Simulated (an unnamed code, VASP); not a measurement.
**WSe2: VASP beside the unnamed code**

Aim: how closely do two programs agree when they are given the same cell, functional and k mesh? The cell is taken from a series of runs on this material, whose earlier steps may have relaxed, scaled, displaced or heated it; both programs get it as it stands.

Method: plane waves, with VASP 6.6.1 beside it; r2SCAN with D4, in the unnamed code.

### Step 1. Starting point

The structure is trigonal, space group P-3m1 (No. 164). Conventional cell: a = 3.300 Å, b = 3.300 Å, c = 23.891 Å, α = 90.00°, β = 90.00°, γ = 120.00°. Nearest to W lie 6 Se at 2.53 Å. Se has 3 W at 2.53 Å nearest. Nearest to Se lie 3 W at 2.53 Å. Farther neighbours and most contacts between anions are not listed.

### Step 2. VASP: single point, r2SCAN with D4

A single point takes one fixed geometry, so differences don't come from the geometry; what else differs is listed under the comparison.

Lines of VASP's logs that name or quote its potential files are left out.

Input file INCAR:

```
SYSTEM = WSe2
PREC = Accurate
ENCUT = 660
EDIFF = 1E-06
NELM = 120
ISMEAR = 0
SIGMA = 0.01
LREAL = .FALSE.
ALGO = Normal
METAGGA = R2SCAN
IVDW = 13
VDW_S6 = 1
VDW_S8 = 0.6018749
VDW_A1 = 0.51559235
VDW_A2 = 5.77342911
LASPH = .TRUE.
NBANDS = 24
LORBIT = 11
LWAVE = .FALSE.
LCHARG = .FALSE.
ISIF = 2
GGA_COMPAT = .FALSE.
EFERMI = MIDGAP
LMIXTAU = .TRUE.
KPAR = 2
```

Input file POSCAR:

```
WSe2
1.0
    3.2996462040      0.0000000000      0.0000000000
   -1.6498231020      2.8575774362      0.0000000000
    0.0000000000      0.0000000000     23.8910930899
W Se
2 4
Direct
    0.6666666666      0.3333333332      0.1377794507
    0.3333333332      0.6666666666      0.8622205493
    0.3333333332      0.6666666666      0.2074562482
    0.6666666666      0.3333333332      0.9319578585
    0.3333333332      0.6666666666      0.0680421415
    0.6666666666      0.3333333332      0.7925437518
```

Input file KPOINTS:

```
Automatic mesh
0
Gamma
12 12 2
0 0 0
```

PAW data sets: W and Se (PBE family, release 64).

On the command line:

```sh
$ mpirun -np 2 vasp_std
```

Numbers of over 12 decimals in the logs are rounded to 6 here.

What it wrote:

```text
[banner, memory and clock lines left out]
running    2 mpi-ranks, on    1 nodes
 distrk:  each k-point on    1 cores,    2 groups
 distr:  one band on    1 cores,    1 groups

 POSCAR found type information on POSCAR W Se
 POSCAR found :  2 types and       6 ions
|                                                                             |
|               ----> ADVICE to this user running VASP <----                  |
|                                                                             |
|     You enforced a specific xc type in the INCAR file but a different       |
|     [... a line on the potential file left out ...]
|     I HOPE YOU KNOW WHAT YOU ARE DOING!                                     |
|                                                                             |

 LDA part: xc-table for (None), standard interpolation
 POSCAR, INCAR and KPOINTS ok, starting setup
 FFT: planning ... GRIDC
 FFT: planning ... GRID_SOFT
 FFT: planning ... GRID
 WAVECAR not read
 entering main loop
       N       E                     dE             d eps       ncg     rms          rms(c)
DAV:   1     0.146259360593E+03    0.14626E+03   -0.16051E+04  1824   0.148E+03
DAV:   2    -0.141400671854E+03   -0.28766E+03   -0.27920E+03  2736   0.265E+02
DAV:   3    -0.168313756426E+03   -0.26913E+02   -0.26727E+02  2400   0.849E+01
DAV:   4    -0.168989364844E+03   -0.67561E+00   -0.67334E+00  2584   0.149E+01
DAV:   5    -0.169005185368E+03   -0.15821E-01   -0.15813E-01  2464   0.211E+00    0.284E+01
DAV:   6    -0.169863725714E+03   -0.85854E+00   -0.99175E+00  2600   0.150E+01    0.126E+01
DAV:   7    -0.167210526303E+03    0.26532E+01   -0.62793E+00  2488   0.138E+01    0.851E+00
DAV:   8    -0.166948358683E+03    0.26217E+00   -0.10224E+00  2544   0.651E+00    0.772E-01
DAV:   9    -0.167092395247E+03   -0.14404E+00   -0.12833E-01  2416   0.226E+00    0.874E-01
DAV:  10    -0.166826108035E+03    0.26629E+00   -0.12809E-02  2280   0.914E-01    0.771E-01
DAV:  11    -0.166423834855E+03    0.40227E+00   -0.17151E-02  2032   0.100E+00    0.863E-01
DAV:  12    -0.165408485769E+03    0.10153E+01   -0.76272E-02  1928   0.248E+00    0.162E-01
DAV:  13    -0.165201902861E+03    0.20658E+00   -0.30170E-03  2336   0.443E-01    0.170E-01
DAV:  14    -0.164872248652E+03    0.32965E+00   -0.84617E-03  1976   0.793E-01    0.141E-01
[...]
DAV:  83    -0.163743958270E+03   -0.37087E-05   -0.28458E-05  2000   0.671E-02    0.207E-02
DAV:  84    -0.163743885099E+03    0.73172E-04   -0.39607E-05  1824   0.879E-02    0.199E-02
DAV:  85    -0.163744008635E+03   -0.12354E-03   -0.49845E-04  1824   0.220E-01    0.173E-02
DAV:  86    -0.163744283117E+03   -0.27448E-03   -0.25929E-04  1824   0.135E-01    0.150E-02
DAV:  87    -0.163744297315E+03   -0.14198E-04   -0.79118E-06  2136   0.241E-02    0.147E-02
DAV:  88    -0.163744302904E+03   -0.55892E-05   -0.12939E-06  1584   0.106E-02    0.147E-02
DAV:  89    -0.163744295665E+03    0.72388E-05   -0.24136E-05  1904   0.433E-02    0.146E-02
DAV:  90    -0.163744296345E+03   -0.68017E-06   -0.23747E-06  1824   0.191E-02
   1 F= -.16456608E+03 E0= -.16456608E+03  d E =0.000000E+00
```

Parts of OUTCAR (step 2):

```text
ion  position               nearest neighbor table
   1  0.667  0.333  0.138-   3 2.53   3 2.53   3 2.53   5 2.53   5 2.53   5 2.53
   2  0.333  0.667  0.862-   6 2.53   6 2.53   6 2.53   4 2.53   4 2.53   4 2.53
   3  0.333  0.667  0.207-   1 2.53   1 2.53   1 2.53
   4  0.667  0.333  0.932-   2 2.53   2 2.53   2 2.53
   5  0.333  0.667  0.068-   1 2.53   1 2.53   1 2.53
   6  0.667  0.333  0.793-   2 2.53   2 2.53   2 2.53

  LATTYP: Found a hexagonal cell.
 ALAT       =     3.2996462040
 C/A-ratio  =     7.2405014395

 Subroutine GETGRP returns: Found 12 space group operations
 (whereof 12 operations were pure point group operations)

The static configuration has the point symmetry D_3d.

 Found     38 irreducible k-points:

   k-points           NKPTS =     38   k-points in BZ     NKDIM =     38   number of bands    NBANDS=     24

   dimension x,y,z NGX =    28 NGY =   28 NGZ =  200
   dimension x,y,z NGXF=    56 NGYF=   56 NGZF=  400

   ENCUT  =  660.0 eV  48.51 Ry    6.96 a.u.   6.91  6.91 50.05*2*pi/ulx,y,z

   NELECT =      36.0000    total number of electrons

 k-points in reciprocal lattice and weights: Automatic mesh
   0.00000000  0.00000000  0.00000000       0.003
   0.08333333 -0.00000000  0.00000000       0.021
   0.16666667 -0.00000000  0.00000000       0.021
   0.25000000 -0.00000000  0.00000000       0.021
   0.33333333 -0.00000000  0.00000000       0.021
   0.41666667 -0.00000000  0.00000000       0.021
   0.50000000 -0.00000000  0.00000000       0.010
   0.08333333  0.08333333  0.00000000       0.021
   0.16666667  0.08333333  0.00000000       0.042
[...]
0.33333333  0.25000000  0.50000000       0.042
   0.33333333  0.33333333  0.50000000       0.007

 average (electrostatic) potential at core
       1 -51.2045       2 -51.2045       3 -62.3904       4 -62.3940       5 -62.3940
       6 -62.3904

 E-fermi :   1.0261

 k-point     1 :       0.0000    0.0000    0.0000
  band No.  band energies     occupation
    ...
     14      -1.2269      2.00000
     15      -1.2047      2.00000
     16      -1.2047      2.00000
     17      -0.3419      2.00000
     18       0.2539      2.00000
     19       3.2357      0.00000
     20       3.2357      0.00000
     21       3.2646      0.00000
     22       3.2646      0.00000
     23       3.3929      0.00000
    ...

 k-point     2 :       0.0833   -0.0000    0.0000
  band No.  band energies     occupation
    ...
     14      -1.3844      2.00000
     15      -1.2243      2.00000
     16      -1.0184      2.00000
     17      -0.3552      2.00000
     18       0.1386      2.00000
     19       3.0211      0.00000
     20       3.0506      0.00000
     21       3.0518      0.00000
     22       3.1208      0.00000
     23       3.2284      0.00000
    ...

 k-point     3 :       0.1667   -0.0000    0.0000
  band No.  band energies     occupation
    ...
     14      -1.8070      2.00000
     15      -1.4127      2.00000
     16      -1.0702      2.00000
     17      -0.4880      2.00000
     18      -0.2596      2.00000
     19       2.3647      0.00000
     20       2.6351      0.00000
     21       2.8646      0.00000
     22       2.9120      0.00000
     23       3.0241      0.00000
    ...

  DFT-D4 for vdW energy calculation

  Edisp (eV):   -0.82179

  Total      -0.31992    -0.31992    -0.47652     0.00000     0.00000     0.00000
  in kB      -2.27535    -2.27535    -3.38912     0.00000     0.00000     0.00000
  external pressure =       -2.65 kB  Pullay stress =        0.00 kB

  energy-cutoff  :      660.00
  volume of cell :      225.27
      direct lattice vectors                 reciprocal lattice vectors
     3.299646204  0.000000000  0.000000000     0.303062795  0.174973386  0.000000000
    -1.649823102  2.857577436  0.000000000     0.000000000  0.349946772  0.000000000
     0.000000000  0.000000000 23.891093090     0.000000000  0.000000000  0.041856603

 POSITION                                       TOTAL-FORCE (eV/Angst)
 -----------------------------------------------------------------------------------
      1.64982      0.95253      3.29170         0.000000     -0.000000     -0.005658
     -0.00000      1.90505     20.59939        -0.000000      0.000000      0.005658
     -0.00000      1.90505      4.95636         0.000000     -0.000000     -0.070625
      1.64982      0.95253     22.26549        -0.000000     -0.000000     -0.095280
     -0.00000      1.90505      1.62560         0.000000      0.000000      0.095280
      1.64982      0.95253     18.93474        -0.000000      0.000000      0.070625
 -----------------------------------------------------------------------------------
    total drift:                                0.000000      0.000000     -0.000000

  FREE ENERGIE OF THE ION-ELECTRON SYSTEM (eV)
  ---------------------------------------------------
  free  energy   TOTEN  =      -164.5660830757 eV

  energy  without entropy=     -164.5660830757  energy(sigma->0) =     -164.56608308

 total charge
# of ion       s       p       d       tot
------------------------------------------
    1        0.512   0.627   4.180   5.319
    2        0.512   0.627   4.180   5.319
    3        1.473   2.400   0.069   3.942
    4        1.475   2.397   0.070   3.942
    5        1.475   2.397   0.070   3.942
    6        1.473   2.400   0.069   3.942
--------------------------------------------------
tot          6.919  10.847   8.638  26.405

[... 3 further parts left out ...]
```

The run ends at a pressure of -0.26 GPa, with forces up to 0.095 eV/Å.

### Step 3. The unnamed code: single point, r2SCAN with D4

Unnamed-code runs on PAW files that the input asks for by source.

The same cell, functional and mesh now go to the unnamed code, which takes its cutoff from its data sets.

Input file input.yaml:

```yaml
crystal:
  lattice:
    - [3.299646204, 0.0, 0.0]
    - [-1.649823102, 2.8575774362, 0.0]
    - [0.0, 0.0, 23.8910930899]
  atoms:
    - { symbol: W, position: [0.6666666667, 0.3333333333, 0.1377794507] }
    - { symbol: W, position: [0.3333333333, 0.6666666667, 0.8622205493] }
    - { symbol: Se, position: [0.3333333333, 0.6666666667, 0.2074562482] }
    - { symbol: Se, position: [0.6666666667, 0.3333333333, 0.9319578585] }
    - { symbol: Se, position: [0.3333333333, 0.6666666667, 0.0680421415] }
    - { symbol: Se, position: [0.6666666667, 0.3333333333, 0.7925437518] }
kpoints:
  mp_grid: { grid: [12, 12, 2] }
hamiltonian:
  xc: r2scan
  pseudopotentials: { kind: paw, source: dft }
  dispersion: d4
scf:
  occupations: { method: fixed }
  n_extra_bands: 6
  convergence: { dr2_threshold: 1.0e-09 }
output:
  eigenvalues: true
  forces: true
  stress: true
```

On the command line:

```sh
$ dft run input.yaml --threads 8 --pin off --max-ram 18432MiB --backend cpu --events-out ev --progress --plain --runs-dir out
```

What it wrote:

```text
Warning: output.stress: scf.convergence.dr2_threshold = 1e-9 eV is looser than the 6e-10 eV advised for a printed stress (1e-10 eV for each atom of the cell: 6). What an SCF threshold leaves in a stress goes as its square root, and in the free energy as the threshold itself, and one threshold admits the most on a small cell: [figures from the program's tests cut] Set scf.convergence.dr2_threshold to 6e-10 eV or tighter. The threshold is an SCF's pass mark: one that does not reach it within its budget of iterations ends unconverged, or closes short of it on a stop that the run arms, and scf.convergence.dr2_threshold's page says what that costs each kind of run
scf.n_extra_bands = 6 over 60 filled bands (N_el = 120.0): the run solves 66 bands
Engine: dft, aarch64-unknown-linux-gnu
Pseudopotentials: kind: paw
Pseudopotential: W, paw, valence charge 28, recommended cutoff 950 eV (meta_gga), W.paw
Pseudopotential: Se, paw, valence charge 16, recommended cutoff 820 eV (meta_gga), Se.paw
Functional definition: r2SCAN
  parameter k0 = 0.174
  parameter k1 = 0.065
  parameter a1 = 4.9479
  exchange = r2scan_x(k0 = k0, k1 = k1, a1 = a1)
  correlation = r2scan_c
Crystal: 6 atoms, lattice volume = 225.269 Å³
Basis set: ecut = 950 eV, 14935 PW (Γ), exchange–correlation on 180×180×1200 points (64 copies of the dense FFT grid, shifted against one another)
Bands: 66, of which v1, the nominal top of the filled ones, is band 60 counted from 1 (59 counted from 0)
Symmetry: 12 space group operations
Space group: P-3m1 (ITA 164), of the structure as read, at distance tolerance 6.1e-5 Å
k-points: 38 of 288
Non-local potential: W, projectors of the file, l = 0: 3, l = 1: 3, l = 2: 2, l = 3: 3
Non-local potential: Se, projectors of the file, l = 0: 2, l = 1: 2, l = 2: 3, l = 3: 1
PAW form: soft (Blöchl's): semilocal exchange-correlation on the pseudo side does not see the compensation charge
PAW frozen core: W, regenerated for the run's functional (the file was generated under x = pbe(κ = 0.804, μ = 0.219515), c = pbe(β = 0.066725))
PAW frozen core: Se, regenerated for the run's functional (the file was generated under x = pbe(κ = 0.804, μ = 0.219515), c = pbe(β = 0.066725))
PAW one-centre angular grid: W, 974 points (default); XC on 224 Gauss nodes
PAW one-centre angular grid: Se, 590 points (default); XC on 160 Gauss nodes
Initial density: superposition of atomic densities (neutral atoms: chi_scale 0, normalization atom)
Initial wavefunctions: pseudopotential atomic-orbital guess
Functional: x = r2scan, c = r2scan; τ floored in thin density (d = 2e-4 eV/Å³)
iter 1 solved again at ethr=1.46e-3 eV; its pass at ethr=3.10e-3 eV (dr2=1.75e0 eV) is discarded
SCF iter   1: F=—  HF=-57701.408682 eV  |F-HF|=—  |Δ(HF+E_count)|=         —  Δρ=2.44e-2  dr2=1.73e0  dr2_τ=1.01e-1  ethr=1.46e-3  ⟨swp⟩=1.3  Hψ=11714  notcnv=0  defer=79
preconditioner: auto → Resta (q_TF=auto, 2.456 Å⁻¹)  ε∞=4.1  [insulator: Δε(μ)=1.415 eV  Ē_g=8.492 eV  n_scr=72 (ndim 8)  ℏωp=14.8 eV  f_vac=0.463  ε∞_Penn≈4.1  vacuum switching on, ρ_ref=5.2e-3 e/Å³]
SCF iter   2: F=—  HF=-57701.348830 eV  |F-HF|=—  |Δ(HF+E_count)|=   5.99e-2  Δρ=1.43e-2  dr2=5.13e-1  dr2_τ=2.13e-2  ethr=1.44e-3  ⟨swp⟩=2.3  Hψ=3196  notcnv=0  defer=105
SCF iter   3: F=—  HF=-57701.334537 eV  |F-HF|=—  |Δ(HF+E_count)|=   1.43e-2  Δρ=3.35e-3  dr2=4.04e-2  dr2_τ=5.86e-3  ethr=4.27e-4  ⟨swp⟩=4.0  Hψ=5093  notcnv=0  defer=150
SCF iter   4: F=—  HF=-57701.329672 eV  |F-HF|=—  |Δ(HF+E_count)|=   4.87e-3  Δρ=1.68e-3  dr2=1.72e-2  dr2_τ=1.86e-3  ethr=3.37e-5  ⟨swp⟩=3.0  Hψ=5429  notcnv=0  defer=150
SCF iter   5: F=—  HF=-57701.329770 eV  |F-HF|=—  |Δ(HF+E_count)|=   9.81e-5  Δρ=6.19e-4  dr2=1.07e-3  dr2_τ=2.52e-4  ethr=1.43e-5  ⟨swp⟩=2.9  Hψ=3161  notcnv=0  defer=150
SCF iter   6: F=—  HF=-57701.330960 eV  |F-HF|=—  |Δ(HF+E_count)|=   1.19e-3  Δρ=2.20e-4  dr2=1.77e-4  dr2_τ=1.87e-5  ethr=8.95e-7  ⟨swp⟩=3.2  Hψ=5925  notcnv=0  defer=150
SCF iter   7: F=—  HF=-57701.331304 eV  |F-HF|=—  |Δ(HF+E_count)|=   3.44e-4  Δρ=7.22e-5  dr2=4.49e-5  dr2_τ=2.27e-6  ethr=1.48e-7  ⟨swp⟩=2.3  Hψ=3766  notcnv=0  defer=149
SCF iter   8: F=—  HF=-57701.331335 eV  |F-HF|=—  |Δ(HF+E_count)|=   3.13e-5  Δρ=4.03e-5  dr2=1.66e-5  dr2_τ=3.22e-7  ethr=3.74e-8  ⟨swp⟩=2.6  Hψ=3758  notcnv=0  defer=129
SCF iter   9: F=—  HF=-57701.331334 eV  |F-HF|=—  |Δ(HF+E_count)|=   1.65e-6  Δρ=2.73e-5  dr2=3.56e-6  dr2_τ=2.34e-7  ethr=1.39e-8  ⟨swp⟩=3.5  Hψ=5301  notcnv=0  defer=112
SCF iter  10: F=—  HF=-57701.331474 eV  |F-HF|=—  |Δ(HF+E_count)|=   1.41e-4  Δρ=7.77e-6  dr2=3.88e-7  dr2_τ=6.91e-9  ethr=2.97e-9  ⟨swp⟩=3.0  Hψ=5891  notcnv=0  defer=85
SCF iter  11: F=—  HF=-57701.331475 eV  |F-HF|=—  |Δ(HF+E_count)|=   5.29e-7  Δρ=1.72e-6  dr2=1.63e-8  dr2_τ=3.21e-10  ethr=3.23e-10  ⟨swp⟩=4.0  Hψ=5543  notcnv=0  defer=86
SCF iter  12: F=—  HF=-57701.331475 eV  |F-HF|=—  |Δ(HF+E_count)|=   2.24e-8  Δρ=4.73e-7  dr2=7.86e-10  dr2_τ=6.56e-11  ethr=1.00e-12  ⟨swp⟩=13.3  Hψ=15555  notcnv=0
SCF iter  13: F=-57701.331475 eV  HF=-57701.331475 eV  |F-HF|=1.31e-10  |Δ(HF+E_count)|=  2.33e-10  Δρ=2.33e-7  dr2=2.19e-10  dr2_τ=3.49e-11  ethr=1.00e-12  ⟨swp⟩=5.1  Hψ=8618  notcnv=0
SCF 1 converged in 13 iterations: F = -57701.331475 eV  dr2 = 2.19e-10
  greatest PAW one-centre occupation: 1.000 electrons in one spin orbital (limit 2), on the W atom at site 1 (counted from 0), in its partial waves of l = 0
SCF converged after 13 iterations
Free energy (F): -57701.331475 eV
Harris-Foulkes:  -57701.331475 eV  (|F-HF|=1.31e-10)
Internal energy: -57701.331475 eV  (E = F + TS)
E sigma→0 (E₀):  -57701.331475 eV
Fermi energy:    5.455438 eV
--- Per-component energies (eV) ---
  E_band       = -3075.545302
  E_kinetic    = 2248.419882
  E_local      = -165112.459801  (includes V_loc(G=0)·N_el)
  E_nonlocal   = 763.512685
  E_hartree    = 77484.933292
  E_xc         = -1124.861128
  E_vxc        = -1187.416077  (∫ρ·V_xc dr)
  E_paw        = -21478.861936  (= ΣΔE_a)
  E_vpaw       = 5166.701449  (= ΣTr[D̂ρ^β])
  E_aug_tail   = -0.000043  (compensation charges beyond the density's cutoff)
  E_vtau       = 75.832757  (kinetic-family band-sum trace: ∫τ·v_τ [+ j·A + Jᵃ·Aᵃ] dr)
  E_ewald      = 49526.892405
  E_disp       = -0.824227  (pairwise vdW)
  E_core_change = -8.082603  (= ΣΔE_core)
  E_smearing   = -0.000000  (= −TS)
  E_closure    = -0.000000  (closes the sum)
  Σ components = -57701.331475   (vs F -57701.331475, Δ=0.00e0)
--- Forces (eV/Å), atoms counted from 1 ---
  atom   1  W      0.00000000    -0.00000000    -0.00907310
  atom   2  W      0.00000000     0.00000000     0.00907310
  atom   3  Se    -0.00000000     0.00000000     0.00524490
  atom   4  Se     0.00000000     0.00000000    -0.02010529
  atom   5  Se    -0.00000000    -0.00000000     0.02010529
  atom   6  Se     0.00000000     0.00000000    -0.00524490
  max |Σ_I F_I| component: 1.48e-16 eV/Å
--- Stress (GPa, compression-positive) ---
        0.151956       0.000000       0.000000
        0.000000       0.151956       0.000000
        0.000000       0.000000       0.032614
  P = ⅓ Tr σ = 0.1122 GPa (1.122 kbar)
--- Band table (eV; the first three rows and the last of 38) ---
  k-point 0: bands = [... 56 lower, 4.0029, 4.0029, 4.8594, 5.4554, 8.4380, 8.4380, 8.4662, 8.4662, ... 2 higher]
  k-point 1: bands = [... 56 lower, 4.0029, 4.0029, 4.8594, 5.4554, 8.4380, 8.4380, 8.4662, 8.4662, ... 2 higher]
  k-point 2: bands = [... 56 lower, 3.9758, 4.1726, 4.8462, 5.3397, 8.2220, 8.2590, 8.2598, 8.3236, ... 2 higher]
  k-point 37: bands = [... 56 lower, 2.8606, 2.8606, 5.2745, 5.3771, 7.0357, 7.0357, 8.1157, 8.6600, ... 2 higher]
```

Elapsed: 32 s, on 8 threads of Arm Neoverse V2, shared host; peak memory 5.1 GiB.

Reading the cycles: dr2 is the Hartree energy of the density residual (eV), the measure of convergence; HF is the Harris–Foulkes estimate of the energy, which meets the free energy F at convergence.

### Step 4. Comparison

Known differences besides the potentials themselves: VASP keeps PBE cores, the unnamed code makes them for the functional; fixed occupations in the unnamed code, narrow Gaussian smearing in VASP; the data sets hold 120 valence electrons in the unnamed code (on PAW files that the input asks for by source) and 36 in VASP; the cutoff is 950 eV in the unnamed code and 660 eV in VASP. Total energies have different zeros and are not compared.

The two programs side by side:

| quantity | unnamed code | VASP | difference |
| --- | --- | --- | --- |
| pressure (GPa) | 0.11 | -0.26 | +0.38 |
| gap on the k mesh (eV) | 1.552 | 1.544 | +0.008 |

Forces (eV/Å; atoms numbered as in POSCAR):

| atom | unnamed code x, y, z | VASP x, y, z |
| --- | --- | --- |
| W1 | 0.000, 0.000, -0.009 | 0.000, 0.000, -0.006 |
| W2 | 0.000, 0.000, 0.009 | 0.000, 0.000, 0.006 |
| Se3 | 0.000, 0.000, 0.005 | 0.000, 0.000, -0.071 |
| Se4 | 0.000, 0.000, -0.020 | 0.000, 0.000, -0.095 |
| Se5 | 0.000, 0.000, 0.020 | 0.000, 0.000, 0.095 |
| Se6 | 0.000, 0.000, -0.005 | 0.000, 0.000, 0.071 |

The forces differ by 36 meV/Å r.m.s., where the r.m.s. force is 0.008 eV/Å in the unnamed code and 0.040 eV/Å in VASP: the atoms lie near their places of rest in the unnamed code, so a percentage would say little (all taken over all components). A gap on the mesh is an upper bound, since the band edges may lie between its points; neither run holds spin-orbit coupling, which can move the band edges of a compound of W.

### Step 5. What came out

```
r.m.s. force difference (single point, r2SCAN with D4) : 36 meV/Å
```

In words: The r.m.s. force difference is 36 meV/Å (single point, r2SCAN with D4), beyond the 12 meV/Å picked in this series as the mark of a large difference. The data sets hold unlike numbers of valence electrons (120 in the unnamed code and 36 in VASP), so part of the differences may come from the potentials. What causes the difference of the single point, r2SCAN with D4 pair stays open here. VASP runs on this material, other cells and data sets included, that failed, so that no pair exists: single point, r2SCAN (timeout). Such differences can come from data sets, numerical settings and the points named under the comparisons, not from the functional's error against experiment.

[Lines on the potential files, build, host, timing and source positions are cut from VASP's logs without a mark.]

[Logs are printed without paths, hosts, clocks, repeated set-up lines and the standing remarks that a program may print on its own settings, such as how far it seeks lower states.]

[Hosts, paths, dates, database ids (printed as entryN), source tags and the programs' standing remarks are cut or masked in the printed files.]

[VASP runs that did not converge can be left out without a line of their own.]
